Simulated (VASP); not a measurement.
# Co3W (Pm-3m) in VASP: notebook

The runs below take Co3W through single point, with PBEsol.

Everything below comes from runs of VASP 6.6.1. Logs are shortened: lines on timing, memory, paths and dates and some standing lists are left out, and cuts for length are marked.

**1. The cell of the first run**

It takes space group Pm-3m (No. 221, cubic). Conventional cell: a = 3.567 Å, b = 3.567 Å, c = 3.567 Å, α = 90.00°, β = 90.00°, γ = 90.00°. Within 3.3 Å of Co (site symmetry 4/mmm) lie 8 Co at 2.52 Å and 4 W at 2.52 Å. Within 3.3 Å of W (site symmetry m-3m) lie 12 Co at 2.52 Å.

**2. Single point, PBEsol, collinear spin, zero start**

INCAR reads:

```
SYSTEM = Co3W
PREC     = Accurate       ! precision mode
ENCUT    = 520            ! plane-wave cutoff, eV
EDIFF    = 1E-7           ! SCF threshold, eV
ISMEAR   = -1             ! smearing method
SIGMA    = 0.1            ! smearing width, eV
LREAL    = .FALSE.        ! projectors in reciprocal space
LASPH    = .TRUE.         ! aspherical terms in the spheres
NELM     = 150            ! most SCF steps
ALGO     = Normal         ! electronic algorithm
ISIF     = 2              ! what is computed and relaxed
LWAVE    = .FALSE.        ! write WAVECAR
LCHARG   = .FALSE.        ! write CHGCAR
ISPIN    = 2              ! spin polarisation
MAGMOM   = 0 0 0 0        ! initial moments
LORBIT   = 11             ! projections on sites
NUPDOWN  = 0.0            ! fixed moment
LMAXMIX  = 4              ! l up to which the mixer works
GGA      = PS             ! functional
NBANDS   = 32             ! bands
```

KPOINTS reads:

```
Automatic mesh
0
G
  7 7 7
  0 0 0
```

POSCAR reads:

```
Co3W
1.0
    3.5668700000      0.0000000000      0.0000000000
    0.0000000000      3.5668700000      0.0000000000
    0.0000000000      0.0000000000      3.5668700000
Co W
3 1
Direct
    0.5000000000      0.5000000000      0.0000000000
    0.5000000000      0.0000000000      0.5000000000
    0.0000000000      0.5000000000      0.5000000000
    0.0000000000      0.0000000000      0.0000000000
```

Potentials or basis: VASP PAW PBE potentials, release 64 (Co, W_sv).

On the command line:

```console
$ cat potpaw_PBE.64/Co/POTCAR potpaw_PBE.64/W_sv/POTCAR > POTCAR
$ mpirun -np 1 vasp_std > vasp.out
```

OUTCAR:

```text
SYSTEM = Co3W
   PREC = Accurate
   ENCUT = 520
   EDIFF = 1E-7
   ISMEAR = -1
   LREAL = .FALSE.
   LASPH = .TRUE.
   NELM = 150
   ISIF = 2
   ISPIN = 2
   LORBIT = 11
   NUPDOWN = 0.0
   GGA = PS

 ion  position               nearest neighbor table
   1  0.500  0.500  0.000-   2 2.52   3 2.52   4 2.52   2 2.52   3 2.52   2 2.52   4 2.52   2 2.52
                             3 2.52   4 2.52   3 2.52   4 2.52
   2  0.500  0.000  0.500-   1 2.52   3 2.52   4 2.52   1 2.52   4 2.52   1 2.52   3 2.52   1 2.52
                             3 2.52   4 2.52   4 2.52   3 2.52
   3  0.000  0.500  0.500-   1 2.52   2 2.52   4 2.52   1 2.52   4 2.52   2 2.52   4 2.52   4 2.52
                             1 2.52   2 2.52   1 2.52   2 2.52
   4  0.000  0.000  0.000-   1 2.52   2 2.52   3 2.52   2 2.52   3 2.52   1 2.52   3 2.52   3 2.52
                             1 2.52   2 2.52   2 2.52   1 2.52

  LATTYP: Found a simple cubic cell.
 ALAT       =     3.5668700000

  Lattice vectors:

 A1 = (   3.5668700000,   0.0000000000,   0.0000000000)
 A2 = (   0.0000000000,   3.5668700000,   0.0000000000)
 A3 = (   0.0000000000,   0.0000000000,   3.5668700000)

Analysis of symmetry for initial positions (statically):
=====================================================================
 Subroutine PRICEL returns:
 Original cell was already a primitive cell.

 Routine SETGRP: Setting up the symmetry group for a
 simple cubic supercell.

 Subroutine GETGRP returns: Found 48 space group operations
 (whereof 48 operations were pure point group operations)
 out of a pool of 48 trial point group operations.

The static configuration has the point symmetry O_h .

Analysis of symmetry for dynamics (positions and initial velocities):
=====================================================================
 Subroutine PRICEL returns:
 Original cell was already a primitive cell.

 Routine SETGRP: Setting up the symmetry group for a
 simple cubic supercell.

 Subroutine GETGRP returns: Found 48 space group operations
 (whereof 48 operations were pure point group operations)
 out of a pool of 48 trial point group operations.

The dynamic configuration has the point symmetry O_h .

Analysis of structural, dynamic, and magnetic symmetry:
=====================================================================
 Subroutine PRICEL returns:
 Original cell was already a primitive cell.

 Routine SETGRP: Setting up the symmetry group for a
 simple cubic supercell.

 Subroutine GETGRP returns: Found 48 space group operations
 (whereof 48 operations were pure point group operations)
 out of a pool of 48 trial point group operations.

The overall configuration has the point symmetry O_h .

[... 128 lines left out ...]
 spin polarized calculation
  energy-cutoff  :      520.00
  volume of cell :       45.38
 maximum number of plane-waves:      1241
 NGX is ok and might be reduce to    28
   NGX = 13   NGY = 13   NGZ = 13

 number of electron      41.0000030 magnetization       0.0000000

 number of electron      41.0000030 magnetization      -0.0000000

 Free energy of the ion-electron system (eV)
  ---------------------------------------------------
  ext. energy  EPLUGINS =         0.00000000
  ---------------------------------------------------
  free energy    TOTEN  =       -37.44113896 eV

  energy without entropy =      -37.32687557  energy(sigma->0) =      -37.38400727

 E-fermi :  11.4022     XC(G=0): -14.0281

 val. band max:       11.3930842590   @ k =   0.2857   0.2857   0.1429
 cond. band min:      11.4230466539   @ k =   0.4286   0.1429   0.1429
 fundamental gap:      0.0299623949
 Fermi energy:        11.4022197668

 spin component 1

 k-point     1 :       0.0000    0.0000    0.0000
  band No.  band energies     occupation
      1     -63.0311      1.00000
      2     -27.2218      1.00000
      3     -27.2218      1.00000
      4     -27.2218      1.00000
      5       1.8534      1.00000
      6       5.4094      1.00000
[... 689 lines left out ...]
     31      21.3431      0.00000
     32      21.8043      0.00000
 Fermi energy:        11.4022197144

 spin component 2

 k-point     1 :       0.0000    0.0000    0.0000
  band No.  band energies     occupation
      1     -63.0311      1.00000
      2     -27.2218      1.00000
      3     -27.2218      1.00000
      4     -27.2218      1.00000
      5       1.8534      1.00000
      6       5.4094      1.00000
[... 689 lines left out ...]
     31      21.3431      0.00000
     32      21.8043      0.00000

------------------------ aborting loop because EDIFF is reached ----------------------------------------

  FORCE on cell =-STRESS in cart. coord.  units (eV):
  Direction    XX          YY          ZZ          XY          YZ          ZX
  --------------------------------------------------------------------------------------
  -------------------------------------------------------------------------------------
  Total       -1.2353060     -1.2353060     -1.2353060      0.0000000     -0.0000000      0.0000000
  in kB      -43.6137351    -43.6137351    -43.6137351      0.0000000     -0.0000000      0.0000000
  external PRESSURE =     -43.6137351 kB  Pullay stress =       0.0000000 kB

 VOLUME and BASIS-vectors are now :
 -----------------------------------------------------------------------------
  energy-cutoff  :      520.00
  volume of cell :       45.38
      direct lattice vectors                 reciprocal lattice vectors
     3.566870000  0.000000000  0.000000000     0.280357849  0.000000000  0.000000000
     0.000000000  3.566870000  0.000000000     0.000000000  0.280357849  0.000000000
     0.000000000  0.000000000  3.566870000     0.000000000  0.000000000  0.280357849

 POSITION                                       TOTAL-FORCE (eV/Angst)
 -----------------------------------------------------------------------------------
      1.78344      1.78344      0.00000         0.000000      0.000000      0.000000
      1.78344      0.00000      1.78344         0.000000      0.000000      0.000000
      0.00000      1.78344      1.78344         0.000000      0.000000      0.000000
      0.00000      0.00000      0.00000         0.000000      0.000000      0.000000
 -----------------------------------------------------------------------------------
    total drift:                                0.000000      0.000000      0.000000

  FREE ENERGIE OF THE ION-ELECTRON SYSTEM (eV)
  ---------------------------------------------------
  free  energy   TOTEN  =       -37.4411389609 eV

  energy  without entropy=      -37.3268755742  energy(sigma->0) =      -37.38400727

 total charge

# of ion       s       p       d       tot
------------------------------------------
    1        0.516   0.604   7.376   8.496
    2        0.516   0.604   7.376   8.496
    3        0.516   0.604   7.376   8.496
    4        2.451   6.340   3.293  12.083
--------------------------------------------------
tot          3.998   8.151  25.422  37.570

 magnetization (x)

# of ion       s       p       d       tot
------------------------------------------
    1       -0.000  -0.000  -0.000  -0.000
    2       -0.000  -0.000  -0.000  -0.000
    3       -0.000  -0.000  -0.000  -0.000
    4        0.000   0.000   0.000   0.000
--------------------------------------------------
tot         -0.000  -0.000  -0.000  -0.000
```

OSZICAR:

```text
N       E                     dE             d eps       ncg     rms          rms(c)
DAV:   1     0.315281433822E+03    0.31528E+03   -0.18144E+04  2584   0.165E+03
DAV:   2    -0.222358146527E+02   -0.33752E+03   -0.31934E+03  2592   0.388E+02
DAV:   3    -0.423482312437E+02   -0.20112E+02   -0.19064E+02  2960   0.111E+02
DAV:   4    -0.427145286454E+02   -0.36630E+00   -0.36563E+00  2840   0.153E+01
DAV:   5    -0.427291556297E+02   -0.14627E-01   -0.14626E-01  3840   0.263E+00    0.319E+01
DAV:   6    -0.460495790090E+02   -0.33204E+01   -0.45998E+01  2816   0.927E+01    0.250E+01
DAV:   7    -0.380935194546E+02    0.79561E+01   -0.45084E+01  3040   0.615E+01    0.948E+00
DAV:   8    -0.374779020505E+02    0.61562E+00   -0.15762E+00  3440   0.136E+01    0.152E+00
DAV:   9    -0.374545057228E+02    0.23396E-01   -0.52817E-02  2928   0.165E+00    0.885E-01
DAV:  10    -0.374411792323E+02    0.13326E-01   -0.76193E-03  3752   0.815E-01    0.216E-01
DAV:  11    -0.374411473409E+02    0.31891E-04   -0.73753E-04  2760   0.197E-01    0.847E-02
DAV:  12    -0.374411386114E+02    0.87295E-05   -0.51465E-05  3280   0.615E-02    0.658E-03
DAV:  13    -0.374411394720E+02   -0.86061E-06   -0.44852E-06  3056   0.152E-02    0.447E-03
DAV:  14    -0.374411391922E+02    0.27983E-06   -0.41784E-07  2976   0.557E-03    0.327E-03
DAV:  15    -0.374411389063E+02    0.28591E-06   -0.79597E-08  1384   0.241E-03    0.113E-03
DAV:  16    -0.374411389609E+02   -0.54568E-07   -0.10766E-08  1352   0.119E-03
   1 F= -.37441139E+02 E0= -.37384007E+02  d E =-.114263E+00  mag=    -0.0000
```

stdout:

```text
POSCAR found type information on POSCAR CoW
 POSCAR found :  2 types and       4 ions
 scaLAPACK will be used
 -----------------------------------------------------------------------------
|                                                                             |
|                                                                             |
|     You enforced a specific xc type in the INCAR file but a different       |
|     I HOPE YOU KNOW WHAT YOU ARE DOING!                                     |
|                                                                             |
 -----------------------------------------------------------------------------

 LDA part: xc-table for (Slater+PW92), standard interpolation
 POSCAR, INCAR and KPOINTS ok, starting setup
 FFT: planning ... GRIDC
 FFT: planning ... GRID_SOFT
 FFT: planning ... GRID
 WAVECAR not read
 entering main loop
```

Run time: 66 s. Hardware: 1 thread of AMD EPYC 7R13, shared host; peak memory 0.17 GiB.

Results:

| Property | Result |
| --- | --- |
| Free energy | -37.4411 eV |
| Pressure | -4.4 GPa |
| Net moment | 0.00 μB per cell |
| Valence electrons inside the program's atomic spheres | Co 8.50; W 12.08 |

Caveat: the cell stands under tension; the PAW data sets were made with another functional, which shifts forces and pressure a little; spin-orbit coupling is left out, which moves the levels of the heavy elements; the total moment is fixed, so each spin has its own Fermi level.

**3. Single point, PBEsol, collinear spin, ferromagnetic start**

INCAR reads:

```
SYSTEM = Co3W
ALGO     = Normal         ! electronic algorithm
EDIFF    = 1E-6           ! SCF threshold, eV
ENCUT    = 520            ! plane-wave cutoff, eV
GGA      = PS             ! functional
ISIF     = 2              ! what is computed and relaxed
ISMEAR   = -1             ! smearing method
ISPIN    = 2              ! spin polarisation
LASPH    = .True.         ! aspherical terms in the spheres
LCHARG   = .True.         ! write CHGCAR
LELF     = .True.         ! ELF
LMAXMIX  = 4              ! l up to which the mixer works
LORBIT   = 11             ! projections on sites
LREAL    = .False.        ! projectors in reciprocal space
LVHAR    = .True.       
LWAVE    = .False.        ! write WAVECAR
MAGMOM   = 0.81 0.81 0.81 0.04 ! initial moments
NBANDS   = 32             ! bands
NELM     = 150            ! most SCF steps
NUPDOWN  = 2.2            ! fixed moment
PREC     = Accurate       ! precision mode
SIGMA    = 0.1            ! smearing width, eV
```

KPOINTS reads:

```
k-points
0
Gamma
  7 7 7
  0 0 0
```

POSCAR is that of step 2.

Potentials or basis: VASP PAW PBE potentials, release 64 (Co, W_sv).

On the command line:

```console
$ cat potpaw_PBE.64/Co/POTCAR potpaw_PBE.64/W_sv/POTCAR > POTCAR
$ mpirun -np 1 vasp_std > vasp.out
```

Wall time 61 s (1 thread of AMD EPYC 7R13, shared host); peak memory 0.17 GiB.

Results (log left out):

```
Free energy                                           : -37.0825 eV
Pressure                                              : 0.0 GPa
Net moment                                            : 2.20 μB per cell
Site moments                                          : Co +0.72; W +0.04 μB
Valence electrons inside the program's atomic spheres : Co 8.48; W 12.12
```

Caveat: the PAW data sets were made with another functional, which shifts forces and pressure a little; spin-orbit coupling is left out, which moves the levels of the heavy elements; the total moment is fixed, so each spin has its own Fermi level.

**4. Single point, PBEsol, collinear spin, ferromagnetic start**

INCAR reads:

```
PREC = Accurate ; ENCUT = 520
EDIFF = 1E-6 ; ISMEAR = -1
SIGMA = 0.1 ; LREAL = F
LASPH = T ; NELM = 150
ALGO = Normal ; ISIF = 2
LWAVE = F ; LCHARG = F
ISPIN = 2 ; MAGMOM = 1.49 1.49 1.49 0.36
LORBIT = 11 ; NUPDOWN = 4.5
LMAXMIX = 4 ; GGA = PS
NBANDS = 32
```

KPOINTS reads:

```
Automatic mesh
0
Gamma
  7 7 7
```

POSCAR is that of step 3.

On the command line:

```console
$ cat potpaw_PBE.64/Co/POTCAR potpaw_PBE.64/W_sv/POTCAR > POTCAR
$ mpirun -np 1 vasp_std > vasp.out
```

It took 64 s on 1 thread of AMD EPYC 7R13, shared host; peak memory 0.17 GiB.

The run converged. Its results:

```yaml
Free_energy: -36.0521 eV
Pressure: 10.3 GPa
Net_moment: 4.50 μB per cell
Site_moments: Co +1.33; W +0.40 μB
Valence_electrons_inside_the_program's_atomic_spheres: Co 8.46; W 12.19
```

Caveat: the cell stands under pressure; the PAW data sets were made with another functional, which shifts forces and pressure a little; spin-orbit coupling is left out, which moves the levels of the heavy elements; the total moment is fixed, so each spin has its own Fermi level.

(Continued in part 2 of 2.)
